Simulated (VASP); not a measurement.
# Sn2Ir (Fm-3m) in VASP: single point with r2SCAN

Aim: the single point of Sn2Ir with r2SCAN.

Program: VASP 6.6.1. These are calculated values, not measurements. Logs are shortened: lines on timing, memory, paths and dates and some standing lists are left out, and cuts for length are marked.

**1. The cell of the first run**

It takes space group Fm-3m (No. 225, cubic). The conventional cell has a = 6.238 Å, b = 6.238 Å, c = 6.238 Å, α = 90.00°, β = 90.00°, γ = 90.00°. Within 3.6 Å of Sn (site symmetry -43m) lie 4 Ir at 2.70 Å and 6 Sn at 3.12 Å. Within 3.6 Å of Ir (site symmetry m-3m) lie 8 Sn at 2.70 Å.

**2. Single point, r2SCAN**

File POSCAR:

```
Sn2Ir
1.0
    0.0000000000      3.1188973700      3.1188973700
    3.1188973700      0.0000000000      3.1188973700
    3.1188973700      3.1188973700      0.0000000000
Sn Ir
2 1
Direct
    0.2500000000      0.2500000000      0.2500000000
    0.7500000000      0.7500000000      0.7500000000
    0.0000000000      0.0000000000      0.0000000000
```

File INCAR.step1:

```
SYSTEM = Sn2Ir
ALGO = Normal ; EDIFF = 1E-5
ENCUT = 620 ; GGA = PE
GGA_COMPAT = .FALSE. ; ISMEAR = -1
LASPH = .TRUE. ; LCHARG = .FALSE.
LREAL = .FALSE. ; LWAVE = .TRUE.
NBANDS = 30 ; NELM = 120
PREC = Accurate ; SIGMA = 0.1
```

File INCAR.step2:

```
SYSTEM = Sn2Ir
ALGO = Normal ; EDIFF = 1E-6
ENCUT = 620 ; GGA_COMPAT = .FALSE.
ISIF = 2 ; ISMEAR = -1
ISTART = 1 ; LASPH = .TRUE.
LCHARG = .FALSE. ; LMIXTAU = .TRUE.
LREAL = .FALSE. ; LWAVE = .FALSE.
METAGGA = R2SCAN ; NBANDS = 30
NELM = 120 ; PREC = Accurate
SIGMA = 0.1
```

File KPOINTS:

```
k-points
0
G
  9 9 9
  0 0 0
```

Potentials or basis: VASP PAW PBE potentials, release 64 (Sn_d, Ir_sv_GW).

Command:

```console
$ cat potpaw_PBE.64/Sn_d/POTCAR potpaw_PBE.64/Ir_sv_GW/POTCAR > POTCAR
$ cp INCAR.step1 INCAR
$ mpirun -np 1 vasp_std > vasp.out
$ cp INCAR.step2 INCAR
$ mpirun -np 1 vasp_std > vasp.out
```

OUTCAR:

```text
SYSTEM = Sn2Ir
   EDIFF = 1E-6
   ENCUT = 620
   ISIF = 2
   ISMEAR = -1
   ISTART = 1
   LASPH = .TRUE.
   LREAL = .FALSE.
   METAGGA = R2SCAN
   NELM = 120
   PREC = Accurate

 ion  position               nearest neighbor table
   1  0.250  0.250  0.250-   3 2.70   3 2.70   3 2.70   3 2.70   2 3.12   2 3.12   2 3.12   2 3.12
                             2 3.12   2 3.12
   2  0.750  0.750  0.750-   3 2.70   3 2.70   3 2.70   3 2.70   1 3.12   1 3.12   1 3.12   1 3.12
                             1 3.12   1 3.12
   3  0.000  0.000  0.000-   2 2.70   2 2.70   2 2.70   1 2.70   2 2.70   1 2.70   1 2.70   1 2.70

  LATTYP: Found a face centered cubic cell.
 ALAT       =     6.2377947400

  Lattice vectors:

 A1 = (   0.0000000000,   3.1188973700,   3.1188973700)
 A2 = (   3.1188973700,   0.0000000000,   3.1188973700)
 A3 = (   3.1188973700,   3.1188973700,   0.0000000000)

Analysis of symmetry for initial positions (statically):
=====================================================================
 Subroutine PRICEL returns:
 Original cell was already a primitive cell.

 Routine SETGRP: Setting up the symmetry group for a
 face centered cubic supercell.

 Subroutine GETGRP returns: Found 48 space group operations
 (whereof 48 operations were pure point group operations)
 out of a pool of 48 trial point group operations.

The static configuration has the point symmetry O_h .

Analysis of symmetry for dynamics (positions and initial velocities):
=====================================================================
 Subroutine PRICEL returns:
 Original cell was already a primitive cell.

 Routine SETGRP: Setting up the symmetry group for a
 face centered cubic supercell.

 Subroutine GETGRP returns: Found 48 space group operations
 (whereof 48 operations were pure point group operations)
 out of a pool of 48 trial point group operations.

The dynamic configuration has the point symmetry O_h .

 Subroutine INISYM returns: Found 48 space group operations
 (whereof 48 operations are pure point group operations),
 and found     1 'primitive' translations

----------------------------------------------------------------------------------------

                                     Primitive cell

  volume of cell :      60.6783

  direct lattice vectors                    reciprocal lattice vectors
     0.000000000  3.118897370  3.118897370    -0.160313066  0.160313066  0.160313066
[... 85 lines left out ...]
   LASPH  =      T    aspherical Exc in radial PAW
   ENCUT  =  620.0 eV  45.57 Ry    6.75 a.u.   8.96  8.96  8.96*2*pi/ulx,y,z
   NELM   =    120;   NELMIN=  2; NELMDL=  0     # of ELM steps
   EDIFF  = 0.1E-05   stopping-criterion for ELM
   LREAL  =      F    real-space projection
   EDIFFG = 0.1E-04   stopping-criterion for IOM
   NSW    =      0    number of steps for IOM
   IBRION =     -1    ionic relax: 0-MD 1-quasi-New 2-CG
   NFREE  =      0    steps in history (QN), initial steepest desc. (CG)
   ISIF   =      2    stress and relaxation
   ISYM   =      2    0-nonsym 1-usesym 2-fastsym
   POTIM  = 0.5000    time-step for ionic-motion
   TEBEG  =    0.0;   TEEND  =   0.0 temperature during run
   PSTRESS=    0.0 pullay stress
   NELECT =      45.0000    total number of electrons
   NUPDOWN=      -1.0000    fix difference up-down
   EMIN   =  10.00;   EMAX   =-10.00  energy-range for DOS
   EFERMI =   0.00;   METHOD = LEGACY
   ISMEAR =    -1;   SIGMA  =   0.10  broadening in eV -4-tet -1-fermi 0-gaus
   EFERMI_NEDOS =   21; number of points for ismear=-14 and -15
   IALGO  =     38    algorithm
   IMIX   =      4    mixing-type and parameters
     AMIX     =   0.40;   BMIX     =  1.00
     AMIX_MAG =   1.60;   BMIX_MAG =  1.00
  volume/ion in A,a.u.               =      20.23       136.49
  Fermi-wavevector in a.u.,A,eV,Ry     =   1.481840  2.800271 29.876342  2.195849
  Thomas-Fermi vector in A             =   2.595700
   LORBIT       =      0    0 simple, 1 ext, 2 COOP (PROOUT), +10 PAW based schemes
   METAGGA = R2SCAN    functional components
   LHFCALC =     F    Hartree Fock is set to
   AEXX    =    0.0000 exact exchange contribution
   IVDW    =     0    specifies the selected vdW correction
   LEPSILON=     F    determine dielectric tensor
   LRPA    =     F    only Hartree local field effects (RPA)
 non-spin polarized calculation
  energy-cutoff  :      620.00
  volume of cell :       60.68
 maximum number of plane-waves:      2149
   NGX = 17   NGY = 17   NGZ = 17

 number of electron      44.9999993 magnetization

 Free energy of the ion-electron system (eV)
  ---------------------------------------------------
  ext. energy  EPLUGINS =         0.00000000
  ---------------------------------------------------
  free energy    TOTEN  =      -103.18911763 eV

  energy without entropy =     -103.15617232  energy(sigma->0) =     -103.17264497

 E-fermi :  10.2022     XC(G=0): -12.7788

 val. band max:       10.1961141556   @ k =   0.4444   0.0000   0.0000
 cond. band min:      10.5160204029   @ k =   0.3333   0.1111   0.0000
 fundamental gap:      0.3199062473
 Fermi energy:        10.2022271460

 k-point     1 :       0.0000    0.0000    0.0000
  band No.  band energies     occupation
      1     -83.5475      2.00000
      2     -39.8623      2.00000
      3     -39.8623      2.00000
      4     -39.8623      2.00000
      5     -12.1438      2.00000
      6     -12.1438      2.00000
[... 781 lines left out ...]
     29      20.1525      0.00000
     30      21.7283      0.00000

 [... further k-points ...]

------------------------ aborting loop because EDIFF is reached ----------------------------------------

  FORCE on cell =-STRESS in cart. coord.  units (eV):
  Direction    XX          YY          ZZ          XY          YZ          ZX
  --------------------------------------------------------------------------------------
  -------------------------------------------------------------------------------------
  Total        3.5596745      3.5596745      3.5596745     -0.0000000      0.0000000     -0.0000000
  in kB       93.9912935     93.9912935     93.9912935     -0.0000000      0.0000000     -0.0000000
  external PRESSURE =      93.9912935 kB  Pullay stress =       0.0000000 kB

 VOLUME and BASIS-vectors are now :
 -----------------------------------------------------------------------------
  energy-cutoff  :      620.00
  volume of cell :       60.68
      direct lattice vectors                 reciprocal lattice vectors
     0.000000000  3.118897370  3.118897370    -0.160313066  0.160313066  0.160313066
     3.118897370  0.000000000  3.118897370     0.160313066 -0.160313066  0.160313066
     3.118897370  3.118897370  0.000000000     0.160313066  0.160313066 -0.160313066

 POSITION                                       TOTAL-FORCE (eV/Angst)
 -----------------------------------------------------------------------------------
      1.55945      1.55945      1.55945         0.000000      0.000000      0.000000
      4.67835      4.67835      4.67835        -0.000000     -0.000000     -0.000000
      0.00000      0.00000      0.00000        -0.000000     -0.000000     -0.000000
 -----------------------------------------------------------------------------------
    total drift:                                0.000000      0.000000      0.000000

  FREE ENERGIE OF THE ION-ELECTRON SYSTEM (eV)
  ---------------------------------------------------
  free  energy   TOTEN  =      -103.1891176257 eV

  energy  without entropy=     -103.1561723173  energy(sigma->0) =     -103.17264497
```

OUTCAR.step1:

```text
SYSTEM = Sn2Ir
   EDIFF = 1E-5
   ENCUT = 620
   GGA = PE
   ISMEAR = -1
   LASPH = .TRUE.
[... 1017 lines left out ...]
      1.55945      1.55945      1.55945         0.000000      0.000000     -0.000000
      4.67835      4.67835      4.67835        -0.000000      0.000000      0.000000
      0.00000      0.00000      0.00000         0.000000     -0.000000     -0.000000
 -----------------------------------------------------------------------------------
    total drift:                                0.000000      0.000000      0.000000

  FREE ENERGIE OF THE ION-ELECTRON SYSTEM (eV)
  ---------------------------------------------------
  free  energy   TOTEN  =       -17.7188262518 eV

  energy  without entropy=      -17.6831299542  energy(sigma->0) =      -17.70097810
```

It took 4.5 min on 1 thread of Intel Xeon Platinum 8259CL at 2.50GHz (Skylake/Cascade Lake), shared host; peak memory 0.26 GiB.

What came out:

```yaml
Free_energy: -103.1891 eV
Pressure: 9.4 GPa
Band_gap_on_the_k_mesh: zero (an odd number of electrons rules out a gap without spin polarisation)
```

Caveat: the cell stands under pressure; the PAW data sets were made with another functional, which shifts forces and pressure a little; spin-orbit coupling is left out, which moves the levels of the heavy elements.

The gap in the log of VASP goes by the Fermi energy; the results here count the filled bands.